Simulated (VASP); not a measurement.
# ZrIr2 in VASP: notebook

The runs below take ZrIr2 through single point, with PBEsol.

Program: VASP 6.6.1. These are calculated values, not measurements. Logs are shortened: lines on timing, memory, paths and dates and some standing lists are left out, and cuts for length are marked.

## Step 1: The cell of the first run

Symmetry: Fd-3m, No. 227, cubic system. The conventional cell has a = 7.359 Å, b = 7.359 Å, c = 7.359 Å, α = 90.00°, β = 90.00°, γ = 90.00°. Within 4.0 Å of Zr (site symmetry -43m) lie 12 Ir at 3.05 Å and 4 Zr at 3.19 Å. Ir (site symmetry -3m) has 6 Ir at 2.60 Å and 6 Zr at 3.05 Å within 3.4 Å.

## Step 2: Single point, PBEsol

Contents of INCAR:

```
  PREC = Accurate
  ENCUT = 520
  EDIFF = 1E-6
  ISMEAR = 1
  SIGMA = 0.15
  LREAL = False
  LASPH = True
  NELM = 80
  ALGO = Normal
  ISIF = 2
  LWAVE = False
  LCHARG = False
  GGA = PS
  NBANDS = 39
```

Contents of KPOINTS:

```
regular mesh
0
Gamma
  5 5 5
```

Contents of POSCAR:

```
ZrIr2
1.0
    0.0000000000      3.6795000000      3.6795000000
    3.6795000000      0.0000000000      3.6795000000
    3.6795000000      3.6795000000      0.0000000000
Zr Ir
2 4
Direct
    0.0000000000      0.0000000000      0.0000000000
    0.2500000000      0.2500000000      0.2500000000
    0.6250000000      0.6250000000      0.6250000000
    0.1250000000      0.6250000000      0.6250000000
    0.6250000000      0.6250000000      0.1250000000
    0.6250000000      0.1250000000      0.6250000000
```

Potentials or basis: VASP PAW PBE potentials, release 64 (Zr_sv, Ir).

Run with:

```sh
$ cat potpaw_PBE.64/Zr_sv/POTCAR potpaw_PBE.64/Ir/POTCAR > POTCAR
$ mpirun -np 1 vasp_std > vasp.out
```

OUTCAR:

```text
PREC = Accurate
   ENCUT = 520
   EDIFF = 1E-6
   ISMEAR = 1
   LREAL = False
   LASPH = True
   NELM = 80
   ISIF = 2
   GGA = PS

 ion  position               nearest neighbor table
   1  0.000  0.000  0.000-   3 3.05   3 3.05   3 3.05   4 3.05   5 3.05   6 3.05   6 3.05   5 3.05
                             4 3.05   5 3.05   6 3.05   4 3.05   2 3.19   2 3.19   2 3.19   2 3.19
   2  0.250  0.250  0.250-   4 3.05   5 3.05   6 3.05   3 3.05   3 3.05   3 3.05   5 3.05   4 3.05
                             5 3.05   6 3.05   4 3.05   6 3.05   1 3.19   1 3.19   1 3.19   1 3.19
   3  0.625  0.625  0.625-   4 2.60   5 2.60   6 2.60   5 2.60   6 2.60   4 2.60   1 3.05   2 3.05
                             1 3.05   2 3.05   1 3.05   2 3.05
   4  0.125  0.625  0.625-   3 2.60   5 2.60   6 2.60   3 2.60   5 2.60   6 2.60   1 3.05   2 3.05
                             2 3.05   1 3.05   2 3.05   1 3.05
   5  0.625  0.625  0.125-   3 2.60   3 2.60   4 2.60   6 2.60   6 2.60   4 2.60   1 3.05   2 3.05
                             1 3.05   2 3.05   1 3.05   2 3.05
   6  0.625  0.125  0.625-   3 2.60   5 2.60   3 2.60   4 2.60   5 2.60   4 2.60   1 3.05   2 3.05
                             1 3.05   2 3.05   2 3.05   1 3.05

  LATTYP: Found a face centered cubic cell.
 ALAT       =     7.3590000000

  Lattice vectors:

 A1 = (   0.0000000000,   3.6795000000,   3.6795000000)
 A2 = (   3.6795000000,   0.0000000000,   3.6795000000)
 A3 = (   3.6795000000,   3.6795000000,   0.0000000000)

Analysis of symmetry for initial positions (statically):
=====================================================================
 Subroutine PRICEL returns:
 Original cell was already a primitive cell.

 Routine SETGRP: Setting up the symmetry group for a
 face centered cubic supercell.

 Subroutine GETGRP returns: Found 48 space group operations
 (whereof 24 operations were pure point group operations)
 out of a pool of 48 trial point group operations.

The static configuration has the point symmetry T_d .
 The point group associated with its full space group is O_h .

Analysis of symmetry for dynamics (positions and initial velocities):
=====================================================================
 Subroutine PRICEL returns:
 Original cell was already a primitive cell.

 Routine SETGRP: Setting up the symmetry group for a
 face centered cubic supercell.

 Subroutine GETGRP returns: Found 48 space group operations
 (whereof 24 operations were pure point group operations)
 out of a pool of 48 trial point group operations.

The dynamic configuration has the point symmetry T_d .
 The point group associated with its full space group is O_h .
[... 96 lines left out ...]
   IBRION =     -1    ionic relax: 0-MD 1-quasi-New 2-CG
   NFREE  =      0    steps in history (QN), initial steepest desc. (CG)
   ISIF   =      2    stress and relaxation
   ISYM   =      2    0-nonsym 1-usesym 2-fastsym
   POTIM  = 0.5000    time-step for ionic-motion
   TEBEG  =    0.0;   TEEND  =   0.0 temperature during run
   PSTRESS=    0.0 pullay stress
   NELECT =      60.0000    total number of electrons
   NUPDOWN=      -1.0000    fix difference up-down
   EMIN   =  10.00;   EMAX   =-10.00  energy-range for DOS
   EFERMI =   0.00;   METHOD = LEGACY
   ISMEAR =     1;   SIGMA  =   0.15  broadening in eV -4-tet -1-fermi 0-gaus
   EFERMI_NEDOS =   21; number of points for ismear=-14 and -15
   IALGO  =     38    algorithm
   IMIX   =      4    mixing-type and parameters
     AMIX     =   0.40;   BMIX     =  1.00
     AMIX_MAG =   1.60;   BMIX_MAG =  1.00
  volume/ion in A,a.u.               =      16.61       112.06
  Fermi-wavevector in a.u.,A,eV,Ry     =   1.382483  2.612514 26.004258  1.911259
  Thomas-Fermi vector in A             =   2.507170
   LORBIT       =      0    0 simple, 1 ext, 2 COOP (PROOUT), +10 PAW based schemes
   GGA     = PS    functional components
   LHFCALC =     F    Hartree Fock is set to
   AEXX    =    0.0000 exact exchange contribution
   IVDW    =     0    specifies the selected vdW correction
   LEPSILON=     F    determine dielectric tensor
   LRPA    =     F    only Hartree local field effects (RPA)
 non-spin polarized calculation
 Methfessel and Paxton  Order N= 1 SIGMA  =   0.15
  energy-cutoff  :      520.00
  volume of cell :       99.63
 maximum number of plane-waves:      2733
   NGX = 19   NGY = 19   NGZ = 19

 number of electron      60.0000002 magnetization

 Free energy of the ion-electron system (eV)
  ---------------------------------------------------
  ext. energy  EPLUGINS =         0.00000000
  ---------------------------------------------------
  free energy    TOTEN  =       -61.62537407 eV

  energy without entropy =      -61.62933393  energy(sigma->0) =      -61.62669403

 E-fermi :  10.0864     XC(G=0): -13.0137

 val. band max:        9.8203095580   @ k =   0.4000   0.2000   0.0000
 cond. band min:      10.1026535628   @ k =  -0.4000   0.4000   0.2000
 fundamental gap:      0.2823440048
 Fermi energy:        10.0863625349

 k-point     1 :       0.0000    0.0000    0.0000
  band No.  band energies     occupation
      1     -39.1884      2.00000
      2     -39.0872      2.00000
      3     -17.3508      2.00000
      4     -17.3508      2.00000
      5     -17.3508      2.00000
      6     -17.0609      2.00000
[... 409 lines left out ...]
     38      12.6670     -0.00000
     39      13.1048      0.00000

------------------------ aborting loop because EDIFF is reached ----------------------------------------

  FORCE on cell =-STRESS in cart. coord.  units (eV):
  Direction    XX          YY          ZZ          XY          YZ          ZX
  --------------------------------------------------------------------------------------
  -------------------------------------------------------------------------------------
  Total       -0.6974862     -0.6974862     -0.6974862      0.0000000     -0.0000000      0.0000000
  in kB      -11.2163049    -11.2163049    -11.2163049      0.0000000     -0.0000000      0.0000000
  external PRESSURE =     -11.2163049 kB  Pullay stress =       0.0000000 kB

 VOLUME and BASIS-vectors are now :
 -----------------------------------------------------------------------------
  energy-cutoff  :      520.00
  volume of cell :       99.63
      direct lattice vectors                 reciprocal lattice vectors
     0.000000000  3.679500000  3.679500000    -0.135888028  0.135888028  0.135888028
     3.679500000  0.000000000  3.679500000     0.135888028 -0.135888028  0.135888028
     3.679500000  3.679500000  0.000000000     0.135888028  0.135888028 -0.135888028

 POSITION                                       TOTAL-FORCE (eV/Angst)
 -----------------------------------------------------------------------------------
      0.00000      0.00000      0.00000         0.000000      0.000000      0.000000
      1.83975      1.83975      1.83975        -0.000000     -0.000000     -0.000000
      4.59938      4.59938      4.59938         0.000000     -0.000000      0.000000
      4.59938      2.75963      2.75963         0.000000     -0.000000      0.000000
      2.75963      2.75963      4.59938         0.000000     -0.000000      0.000000
      2.75963      4.59938      2.75963         0.000000     -0.000000     -0.000000
 -----------------------------------------------------------------------------------
    total drift:                                0.000000      0.000000      0.000000

  FREE ENERGIE OF THE ION-ELECTRON SYSTEM (eV)
  ---------------------------------------------------
  free  energy   TOTEN  =       -61.6253740746 eV

  energy  without entropy=      -61.6293339293  energy(sigma->0) =      -61.62669403
```

OSZICAR:

```text
N       E                     dE             d eps       ncg     rms          rms(c)
DAV:   1     0.699298346968E+03    0.69930E+03   -0.28271E+04   780   0.156E+03
DAV:   2    -0.861153150555E+01   -0.70791E+03   -0.68276E+03   788   0.488E+02
DAV:   3    -0.607430862411E+02   -0.52132E+02   -0.49260E+02  1160   0.131E+02
DAV:   4    -0.652725351797E+02   -0.45294E+01   -0.44972E+01  1292   0.288E+01
DAV:   5    -0.653872116918E+02   -0.11468E+00   -0.11462E+00  1116   0.413E+00    0.344E+01
DAV:   6    -0.624158150809E+02    0.29714E+01   -0.56057E+00   976   0.174E+01    0.128E+01
DAV:   7    -0.620561497776E+02    0.35967E+00   -0.41551E+00  1131   0.829E+00    0.536E+00
DAV:   8    -0.616393041641E+02    0.41685E+00   -0.16209E+00  1102   0.808E+00    0.162E+00
DAV:   9    -0.616264901937E+02    0.12814E-01   -0.57132E-02  1026   0.141E+00    0.467E-01
DAV:  10    -0.616253400924E+02    0.11501E-02   -0.38766E-03  1243   0.351E-01    0.993E-02
DAV:  11    -0.616253681618E+02   -0.28069E-04   -0.20438E-04  1074   0.888E-02    0.187E-02
DAV:  12    -0.616253737325E+02   -0.55707E-05   -0.20568E-05  1007   0.370E-02    0.108E-02
DAV:  13    -0.616253740746E+02   -0.34206E-06   -0.17783E-06   718   0.678E-03
   1 F= -.61625374E+02 E0= -.61626694E+02  d E =0.395985E-02
```

stdout:

```text
POSCAR found type information on POSCAR ZrIr
 POSCAR found :  2 types and       6 ions
 scaLAPACK will be used
 -----------------------------------------------------------------------------
|                                                                             |
|                                                                             |
|     You enforced a specific xc type in the INCAR file but a different       |
|     I HOPE YOU KNOW WHAT YOU ARE DOING!                                     |
|                                                                             |
 -----------------------------------------------------------------------------

 LDA part: xc-table for (Slater+PW92), standard interpolation
 POSCAR, INCAR and KPOINTS ok, starting setup
 FFT: planning ... GRIDC
 FFT: planning ... GRID_SOFT
 FFT: planning ... GRID
 WAVECAR not read
 entering main loop
```

Wall time 91 s (1 thread of Oxide Virtual Turin-like, shared host); peak memory 0.21 GiB.

What came out:

- Free energy: -61.6254 eV
- Pressure: -1.1 GPa
- Band gap on the k mesh: zero (bands 30 and 31 overlap by 1.22 eV)

Caveat: the PAW data sets were made with another functional, which shifts forces and pressure a little; spin-orbit coupling is left out, which moves the levels of the heavy elements.

## Step 3: Single point, PBEsol

Contents of INCAR:

```
SYSTEM = ZrIr2
ALGO     = Normal         ! electronic algorithm
EDIFF    = 1E-6           ! SCF threshold, eV
ENCUT    = 520            ! plane-wave cutoff, eV
GGA      = PS             ! functional
ISIF     = 2              ! what is computed and relaxed
ISMEAR   = 1              ! smearing method
LASPH    = .True.         ! aspherical terms in the spheres
LCHARG   = .True.         ! write CHGCAR
LELF     = .True.         ! ELF
LREAL    = .False.        ! projectors in reciprocal space
LVHAR    = .True.       
LWAVE    = .False.        ! write WAVECAR
NBANDS   = 39             ! bands
NELM     = 100            ! most SCF steps
PREC     = Accurate       ! precision mode
SIGMA    = 0.15           ! smearing width, eV
```

Contents of KPOINTS:

```
k-points
0
Gamma
  5 5 5
  0 0 0
```

POSCAR, as its differences from that of step 2:

```diff
@@ -11,3 +11,3 @@
     0.6250000000      0.6250000000      0.6250000000
-    0.1250000000      0.6250000000      0.6250000000
+    0.1114111972      0.6114111972      0.6385888028
     0.6250000000      0.6250000000      0.1250000000
```

Potentials or basis: VASP PAW PBE potentials, release 64 (Zr_sv, Ir).

Run with:

```sh
$ cat potpaw_PBE.64/Zr_sv/POTCAR potpaw_PBE.64/Ir/POTCAR > POTCAR
$ mpirun -np 1 vasp_std > vasp.out
```

OUTCAR:

```text
SYSTEM = ZrIr2
   EDIFF = 1E-6
   ENCUT = 520
   GGA = PS
   ISIF = 2
   ISMEAR = 1
   LASPH = .True.
   LREAL = .False.
   NELM = 100
   PREC = Accurate

 ion  position               nearest neighbor table
   1  0.000  0.000  0.000-   4 2.96   3 3.05   3 3.05   3 3.05   5 3.05   6 3.05   5 3.05   6 3.05
                             5 3.05   6 3.05   4 3.08   4 3.08   2 3.19   2 3.19   2 3.19   2 3.19
   2  0.250  0.250  0.250-   4 3.02   4 3.02   6 3.05   3 3.05   5 3.05   3 3.05   3 3.05   5 3.05
                             5 3.05   6 3.05   6 3.05   4 3.14   1 3.19   1 3.19   1 3.19   1 3.19
   3  0.625  0.625  0.625-   4 2.53   5 2.60   6 2.60   5 2.60   6 2.60   4 2.67   1 3.05   2 3.05
                             1 3.05   2 3.05   1 3.05   2 3.05
   4  0.111  0.611  0.639-   3 2.53   5 2.53   6 2.60   6 2.60   5 2.67   3 2.67   1 2.96   2 3.02
                             2 3.02   1 3.08   1 3.08   2 3.14
   5  0.625  0.625  0.125-   4 2.53   3 2.60   3 2.60   6 2.60   6 2.60   4 2.67   1 3.05   2 3.05
                             1 3.05   2 3.05   2 3.05   1 3.05
   6  0.625  0.125  0.625-   3 2.60   5 2.60   3 2.60   5 2.60   4 2.60   4 2.60   1 3.05   2 3.05
                             1 3.05   2 3.05   2 3.05   1 3.05

  LATTYP: Found a face centered cubic cell.
 ALAT       =     7.3590000000

  Lattice vectors:
[... 186 lines left out ...]

 E-fermi :  10.0867     XC(G=0): -13.0125

 val. band max:        9.8386737287   @ k =   0.4000   0.2000   0.4000
 cond. band min:      10.0998802751   @ k =  -0.4000   0.4000   0.2000
 fundamental gap:      0.2612065465
 Fermi energy:        10.0866635038

 k-point     1 :       0.0000    0.0000    0.0000
  band No.  band energies     occupation
      1     -39.1809      2.00000
      2     -39.0788      2.00000
      3     -17.3449      2.00000
      4     -17.3440      2.00000
      5     -17.3432      2.00000
      6     -17.0545      2.00000
[... 997 lines left out ...]
     38      13.1891      0.00000
     39      13.7155      0.00000

 [... further k-points ...]
[... 5 lines left out ...]
  --------------------------------------------------------------------------------------
  -------------------------------------------------------------------------------------
  Total       -0.5012963     -0.5012963     -0.3080157      0.0898924      0.0629106     -0.0629107
  in kB       -8.0613662     -8.0613662     -4.9532131      1.4455630      1.0116686     -1.0116692
  external PRESSURE =      -7.0253152 kB  Pullay stress =       0.0000000 kB

 VOLUME and BASIS-vectors are now :
 -----------------------------------------------------------------------------
  energy-cutoff  :      520.00
  volume of cell :       99.63
      direct lattice vectors                 reciprocal lattice vectors
     0.000000000  3.679500000  3.679500000    -0.135888028  0.135888028  0.135888028
     3.679500000  0.000000000  3.679500000     0.135888028 -0.135888028  0.135888028
     3.679500000  3.679500000  0.000000000     0.135888028  0.135888028 -0.135888028

 POSITION                                       TOTAL-FORCE (eV/Angst)
 -----------------------------------------------------------------------------------
      0.00000      0.00000      0.00000        -0.036624      0.036624     -0.098525
      1.83975      1.83975      1.83975        -0.031975      0.031975     -0.066782
      4.59938      4.59938      4.59938         0.031815     -0.762598     -0.491389
      4.59938      2.75963      2.65963        -0.692937      0.692937      1.125933
      2.75963      2.75963      4.59938         0.762598     -0.031815     -0.491389
      2.75963      4.59938      2.75963        -0.032877      0.032877      0.022152
 -----------------------------------------------------------------------------------
    total drift:                               -0.000016      0.000016     -0.000184

  FREE ENERGIE OF THE ION-ELECTRON SYSTEM (eV)
  ---------------------------------------------------
  free  energy   TOTEN  =       -61.5702802000 eV

  energy  without entropy=      -61.5743200538  energy(sigma->0) =      -61.57162682
```

stdout:

```text
POSCAR found type information on POSCAR ZrIr
 POSCAR found :  2 types and       6 ions
 scaLAPACK will be used
 -----------------------------------------------------------------------------
|                                                                             |
|                                                                             |
|     You enforced a specific xc type in the INCAR file but a different       |
|     I HOPE YOU KNOW WHAT YOU ARE DOING!                                     |
|                                                                             |
 -----------------------------------------------------------------------------

 LDA part: xc-table for (Slater+PW92), standard interpolation
 POSCAR, INCAR and KPOINTS ok, starting setup
 FFT: planning ... GRIDC
 FFT: planning ... GRID_SOFT
 FFT: planning ... GRID
 WAVECAR not read
 entering main loop
```

Run time: 3.8 min. Hardware: 1 thread of Oxide Virtual Turin-like, shared host; peak memory 0.28 GiB.

What came out:

```yaml
Free_energy: -61.5703 eV
Pressure: -0.7 GPa
Largest_force: 1.493 eV/Å
Band_gap_on_the_k_mesh: zero (bands 30 and 31 overlap by 1.18 eV)
```

Forces on the atoms (eV/Å):
```
Zr  -0.037  0.037 -0.099
Zr  -0.032  0.032 -0.067
Ir   0.032 -0.763 -0.491
Ir  -0.693  0.693  1.126
Ir   0.763 -0.032 -0.491
Ir  -0.033  0.033  0.022
```

Caveat: the PAW data sets were made with another functional, which shifts forces and pressure a little; spin-orbit coupling is left out, which moves the levels of the heavy elements.

(Part 1 of 2 ends here.)

The gap in the log of VASP goes by the Fermi energy; the results here count the filled bands.